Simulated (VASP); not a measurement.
# LaSb under strain

How does the pressure of LaSb answer to a change of volume? The bands are shown for each cell. All runs use LDA. Left out of this account: at least 1 further run (self-consistent run: a reference on another mesh). The start is a cell from a database of measured crystal structures.

Calculated with VASP 6.6.1; LDA; plane waves and PAW (La, Sb).

## 1. The starting structure

It takes space group Fm-3m (No. 225, cubic). Conventional cell: a = 6.490 Å, b = 6.490 Å, c = 6.490 Å, α = 90.00°, β = 90.00°, γ = 90.00°. Nearest to La lie 6 Sb at 3.25 Å. Nearest to Sb lie 6 La at 3.25 Å. Farther neighbours are not listed.

Coordinates:

```xyz
2
Lattice="0.0000 3.2450 3.2450 3.2450 0.0000 3.2450 3.2450 3.2450 0.0000" Properties=species:S:1:pos:R:3 pbc="T T T"
La    0.0000    0.0000    0.0000
Sb    3.2450    3.2450    3.2450
```

## 2. Bands, cell as listed

Levels along the symmetry lines show where the bands peak and cross; KPOINTS_OPT computes them in the converged potential. LDA, the lowest rung, knows the local density alone.

The input, INCAR:

```
SYSTEM = LaSb
PREC = Accurate
ENCUT = 400
EDIFF = 1E-06
NELM = 100
ISMEAR = -1
SIGMA = 0.05
LREAL = .FALSE.
ALGO = Normal
GGA = CA
NBANDS = 20
LASPH = .TRUE.
LORBIT = 11
LWAVE = .FALSE.
LCHARG = .FALSE.
KPAR = 2
```

The input, POSCAR:

```
LaSb
1.0
    0.0000000000      3.2450000000      3.2450000000
    3.2450000000      0.0000000000      3.2450000000
    3.2450000000      3.2450000000      0.0000000000
La Sb
1 1
Direct
    0.0000000000      0.0000000000      0.0000000000
    0.5000000000      0.5000000000      0.5000000000
```

The input, KPOINTS:

```
Automatic mesh
0
Gamma
10 10 10
0 0 0
```

The input, KPOINTS_OPT:

```
Line mode
16
Line-mode
Reciprocal
  0.00000000   0.00000000   0.00000000 GAMMA
  0.50000000   0.00000000   0.50000000 X

  0.50000000   0.00000000   0.50000000 X
  0.50000000   0.25000000   0.75000000 W

  0.50000000   0.25000000   0.75000000 W
  0.37500000   0.37500000   0.75000000 K

  0.37500000   0.37500000   0.75000000 K
  0.00000000   0.00000000   0.00000000 GAMMA

  0.00000000   0.00000000   0.00000000 GAMMA
  0.50000000   0.50000000   0.50000000 L

  0.50000000   0.50000000   0.50000000 L
  0.62500000   0.25000000   0.62500000 U

  0.62500000   0.25000000   0.62500000 U
  0.50000000   0.25000000   0.75000000 W

  0.50000000   0.25000000   0.75000000 W
  0.50000000   0.50000000   0.50000000 L

  0.50000000   0.50000000   0.50000000 L
  0.37500000   0.37500000   0.75000000 K

  0.62500000   0.25000000   0.62500000 U
  0.50000000   0.00000000   0.50000000 X
```

The projector-augmented-wave data sets are La and Sb (LDA family, release 64).

Started as:

```
mpirun -np 2 vasp_std
```

What it wrote:

```text
[banner, memory and clock lines left out]
running    2 mpi-ranks, on    1 nodes
 distrk:  each k-point on    1 cores,    2 groups
 distr:  one band on    1 cores,    1 groups

 POSCAR found type information on POSCAR LaSb
 POSCAR found :  2 types and       2 ions
 LDA part: xc-table for (Slater(with rela. corr.)+CA(PZ))
 , standard interpolation
 POSCAR, INCAR and KPOINTS ok, starting setup
 FFT: planning ... GRIDC
 FFT: planning ... GRID_SOFT
 FFT: planning ... GRID
 WAVECAR not read
 entering main loop
       N       E                     dE             d eps       ncg     rms          rms(c)
DAV:   1     0.112670404548E+03    0.11267E+03   -0.43823E+03  1932   0.757E+02
DAV:   2     0.909991901537E+00   -0.11176E+03   -0.96370E+02  2168   0.153E+02
DAV:   3    -0.120311954879E+02   -0.12941E+02   -0.12493E+02  2260   0.675E+01
DAV:   4    -0.130027819387E+02   -0.97159E+00   -0.96511E+00  3280   0.162E+01
DAV:   5    -0.130115299075E+02   -0.87480E-02   -0.87433E-02  2484   0.149E+00    0.359E+00
DAV:   6    -0.129130871504E+02    0.98443E-01   -0.10272E-01  2524   0.118E+00    0.219E+00
DAV:   7    -0.128930443304E+02    0.20043E-01   -0.51844E-02  2564   0.101E+00    0.729E-01
DAV:   8    -0.128920493297E+02    0.99500E-03   -0.52226E-03  2952   0.447E-01    0.100E-01
DAV:   9    -0.128919243745E+02    0.12496E-03   -0.50398E-04  2984   0.242E-01    0.326E-02
DAV:  10    -0.128919195348E+02    0.48397E-05   -0.58443E-05  2584   0.351E-02    0.201E-02
DAV:  11    -0.128919224922E+02   -0.29574E-05   -0.11110E-05  3152   0.213E-02    0.306E-03
DAV:  12    -0.128919222367E+02    0.25551E-06   -0.84696E-07  2108   0.109E-02
   1 F= -.12891922E+02 E0= -.12890994E+02  d E =-.185640E-02
 Start KPOINTS_OPT (optional k-point list driver)
k-point batch [1-47\160]
       N       E                     dE             ncg
DAV:   1     0.194349686461E+04   -0.16165E+05     1912
DAV:   2    -0.315521438170E+04   -0.50987E+04     2200
DAV:   3    -0.373255571903E+04   -0.57734E+03     2276
DAV:   4    -0.377472880364E+04   -0.42173E+02     3204
DAV:   5    -0.377528413851E+04   -0.55533E+00     2564
DAV:   6    -0.377531795677E+04   -0.33818E-01     3260
DAV:   7    -0.377531833289E+04   -0.37612E-03     2520
DAV:   8    -0.377531836254E+04   -0.29646E-04     2672
DAV:   9    -0.377531836288E+04   -0.34851E-06     1484
[...]
k-point batch [142-160\160]
       N       E                     dE             ncg
DAV:   1     0.123992751446E+05   -0.77483E+04      768
DAV:   2     0.103839690715E+05   -0.20153E+04      912
DAV:   3     0.101438412502E+05   -0.24013E+03      916
DAV:   4     0.101272868571E+05   -0.16554E+02     1300
DAV:   5     0.101269965507E+05   -0.29031E+00     1024
DAV:   6     0.101269802097E+05   -0.16341E-01     1332
DAV:   7     0.101269800646E+05   -0.14508E-03      984
DAV:   8     0.101269800553E+05   -0.93101E-05     1136
DAV:   9     0.101269800552E+05   -0.98626E-07      552
```

Elapsed: 33 s, on 2 MPI ranks of Intel Xeon 6975P-C (Granite Rapids), shared host; peak memory 0.44 GiB.

Lines that name or quote the potential files are left out of all logs, and their timing lines are given in words.

From OUTCAR (step 2):

```text
ion  position               nearest neighbor table
   1  0.000  0.000  0.000-   2 3.25   2 3.25   2 3.25   2 3.25   2 3.25   2 3.25
   2  0.500  0.500  0.500-   1 3.25   1 3.25   1 3.25   1 3.25   1 3.25   1 3.25

  LATTYP: Found a face centered cubic cell.
 ALAT       =     6.4900000000

 Subroutine GETGRP returns: Found 48 space group operations
 (whereof 48 operations were pure point group operations)

The static configuration has the point symmetry O_h .

 Found     47 irreducible k-points:

   k-points           NKPTS =     47   k-points in BZ     NKDIM =     47   number of bands    NBANDS=     20

   dimension x,y,z NGX =    30 NGY =   30 NGZ =   30
   dimension x,y,z NGXF=    60 NGYF=   60 NGZF=   60

   ENCUT  =  400.0 eV  29.40 Ry    5.42 a.u.   7.48  7.48  7.48*2*pi/ulx,y,z

   NELECT =      16.0000    total number of electrons

 k-points in reciprocal lattice and weights: Automatic mesh
   0.00000000  0.00000000  0.00000000       0.001
   0.10000000  0.00000000  0.00000000       0.008
   0.20000000  0.00000000  0.00000000       0.008
   0.30000000  0.00000000  0.00000000       0.008
   0.40000000  0.00000000  0.00000000       0.008
   0.50000000  0.00000000  0.00000000       0.004
   0.10000000  0.10000000  0.00000000       0.006
   0.20000000  0.10000000  0.00000000       0.024
   0.30000000  0.10000000  0.00000000       0.024
[...]
-0.30000000  0.40000000  0.20000000       0.024
  -0.30000000  0.50000000  0.20000000       0.012

 average (electrostatic) potential at core
       1 -97.4668       2 -85.6250

 E-fermi :   6.5176

 k-point     1 :       0.0000    0.0000    0.0000
  band No.  band energies     occupation
      1     -25.8645      2.00000
      2      -9.5203      2.00000
      3      -9.5203      2.00000
      4      -9.5203      2.00000
      5      -2.4333      2.00000
      6       6.7141      0.03855
      7       6.7141      0.03855
      8       6.7141      0.03855
      9       7.7769      0.00000
     10       7.7769      0.00000
    ...

 k-point     2 :       0.1000    0.0000    0.0000
  band No.  band energies     occupation
    ...
      4      -9.5216      2.00000
      5      -2.3251      2.00000
      6       6.1742      1.99792
      7       6.3874      1.86244
      8       6.3874      1.86244
      9       7.8027      0.00000
     10       7.8900      0.00000
     11       7.8900      0.00000
     12       8.4434      0.00000
     13       8.5633      0.00000
    ...

 k-point     3 :       0.2000    0.0000    0.0000
  band No.  band energies     occupation
    ...
      4      -9.5249      2.00000
      5      -2.0305      2.00000
      6       5.1847      2.00000
      7       5.8130      2.00000
      8       5.8130      2.00000
      9       7.8363      0.00000
     10       8.1251      0.00000
     11       8.1251      0.00000
     12       8.5741      0.00000
     13       8.5968      0.00000
    ...

  Total       -0.9642338     -0.9642338     -0.9642338      0.0000000      0.0000000      0.0000000
  in kB      -22.6057454    -22.6057454    -22.6057454      0.0000000      0.0000000      0.0000000
  external PRESSURE =     -22.6057454 kB  Pullay stress =       0.0000000 kB

  energy-cutoff  :      400.00
  volume of cell :       68.34
      direct lattice vectors                 reciprocal lattice vectors
     0.000000000  3.245000000  3.245000000    -0.154083205  0.154083205  0.154083205
     3.245000000  0.000000000  3.245000000     0.154083205 -0.154083205  0.154083205
     3.245000000  3.245000000  0.000000000     0.154083205  0.154083205 -0.154083205

 POSITION                                       TOTAL-FORCE (eV/Angst)
 -----------------------------------------------------------------------------------
      0.00000      0.00000      0.00000        -0.000000      0.000000      0.000000
      3.24500      3.24500      3.24500         0.000000     -0.000000     -0.000000
 -----------------------------------------------------------------------------------
    total drift:                               -0.000000      0.000000      0.000000

  FREE ENERGIE OF THE ION-ELECTRON SYSTEM (eV)
  ---------------------------------------------------
  free  energy   TOTEN  =       -12.8919222367 eV

  energy  without entropy=      -12.8900658328  energy(sigma->0) =      -12.89099403

 total charge
# of ion       s       p       d       f       tot
--------------------------------------------------
    1        2.029   5.640   0.688   0.132   8.489
    2        1.136   1.425   0.010   0.000   2.572
--------------------------------------------------
tot          3.166   7.065   0.698   0.132  11.061

[... 3 further parts left out ...]
```

Spin-orbit coupling is off here; it can split and shift levels that hold much weight on La and Sb by tenths of an eV or more. At this level the cell is under a tension of 2.3 GPa, so at these settings it is away from equilibrium.

This step gave:

```
SCF cycles                             : 12
electrons                              : 16
bands                                  : 20
irreducible k-points                   : 47
symmetry operations                    : 48
free energy (TOTEN)                    : -12.89 eV
energy at zero smearing                : -12.89 eV
Fermi energy                           : 6.518 eV
pressure                               : -2.261 GPa
metallic, judged on the points sampled : yes
```

Electronic bands along the path, in eV, zero at the Fermi level; # counts the bands kept in this run:

| point | #1 | #2 | #3 | #4 | #5 | #6 | #7 | #8 |
| --- | --- | --- | --- | --- | --- | --- | --- | --- |
| Γ | -8.95 | 0.20 | 0.20 | 0.20 | 1.26 | 1.26 | 1.26 | 1.82 |
| 0.47 of the way | -8.43 | -2.01 | -0.30 | -0.30 | 0.38 | 1.93 | 1.93 | 1.98 |
| X | -8.39 | -1.46 | -0.26 | -0.26 | -0.26 | 1.99 | 2.02 | 2.06 |
| 0.53 of the way | -8.23 | -1.46 | -1.17 | -1.03 | 0.83 | 1.93 | 2.01 | 2.05 |
| W | -8.09 | -1.74 | -1.36 | -1.36 | 1.63 | 1.63 | 2.03 | 2.03 |
| 0.53 of the way | -8.11 | -1.79 | -1.43 | -1.14 | 1.23 | 1.85 | 2.00 | 2.04 |
| K | -8.11 | -1.83 | -1.45 | -0.98 | 0.99 | 1.95 | 1.96 | 2.05 |
| 0.47 of the way | -8.13 | -2.33 | -1.36 | -0.96 | 1.58 | 1.69 | 1.93 | 2.02 |
| Γ | -8.95 | 0.20 | 0.20 | 0.20 | 1.26 | 1.26 | 1.26 | 1.82 |
| 0.53 of the way | -8.29 | -1.98 | -1.05 | -1.05 | 1.39 | 1.76 | 1.76 | 2.09 |
| L | -7.63 | -3.22 | -1.62 | -1.62 | 1.72 | 1.93 | 1.93 | 2.11 |
| 0.47 of the way | -7.80 | -2.81 | -1.51 | -1.45 | 1.65 | 1.87 | 1.92 | 2.07 |
| U | -8.11 | -1.83 | -1.45 | -0.98 | 0.99 | 1.95 | 1.96 | 2.05 |
| 0.47 of the way | -8.11 | -1.79 | -1.43 | -1.14 | 1.23 | 1.85 | 2.00 | 2.04 |
| W | -8.09 | -1.74 | -1.36 | -1.36 | 1.63 | 1.63 | 2.03 | 2.03 |
| 0.47 of the way | -7.90 | -2.56 | -1.45 | -1.37 | 1.66 | 1.75 | 1.97 | 2.05 |
| L | -7.63 | -3.22 | -1.62 | -1.62 | 1.72 | 1.93 | 1.93 | 2.11 |
| 0.47 of the way | -7.80 | -2.81 | -1.51 | -1.45 | 1.65 | 1.87 | 1.92 | 2.07 |
| K | -8.11 | -1.83 | -1.45 | -0.98 | 0.99 | 1.95 | 1.96 | 2.05 |
| jump to U | -8.11 | -1.83 | -1.45 | -0.98 | 0.99 | 1.95 | 1.96 | 2.05 |
| 0.47 of the way | -8.30 | -1.46 | -1.06 | -0.54 | 0.38 | 1.97 | 2.00 | 2.05 |
| X | -8.39 | -1.46 | -0.26 | -0.26 | -0.26 | 1.99 | 2.02 | 2.06 |

Of the projections kept (La, Sb), the largest for each band there, as a share of the weight inside these atoms' spheres; weight between the spheres isn't counted:

```
point       #1       #2       #3       #4       #5       #6       #7       #8
    Γ  Sb 0.94  Sb 0.53  Sb 0.53  Sb 0.53  La 0.94  La 0.94  La 0.94  La 1.00
    X  Sb 0.93  Sb 0.72  La 0.93  Sb 0.66  Sb 0.66  La 1.00  La 0.99  La 1.00
    W  Sb 0.91  Sb 0.62  Sb 0.62  Sb 0.62  La 0.95  La 0.95  La 1.00  La 1.00
    K  Sb 0.91  Sb 0.61  Sb 0.67  Sb 0.60  La 0.88  La 1.00  La 0.99  La 1.00
    Γ  Sb 0.94  Sb 0.53  Sb 0.53  Sb 0.53  La 0.94  La 0.94  La 0.94  La 1.00
    L  Sb 0.88  Sb 0.63  Sb 0.55  Sb 0.55  La 0.99  La 1.00  La 1.00  La 1.00
```

There is no gap at this level.

(Part 1 of 4 ends here.)

[Lines on the potential files, build, host, timing and source positions are cut from VASP's logs without a mark.]

[Logs are printed without paths, hosts, clocks, repeated set-up lines and the standing remarks that a program may print on its own settings, such as how far it seeks lower states.]

[Hosts, paths, dates, database ids (printed as entryN), source tags and the programs' standing remarks are cut or masked in the printed files.]

[A measured line is paired with the nearest computed mode of its activity, which favours agreement.]

[In band tables of VASP the shares of atoms and orbitals are scaled to a sum of 1 inside the atoms' spheres.]
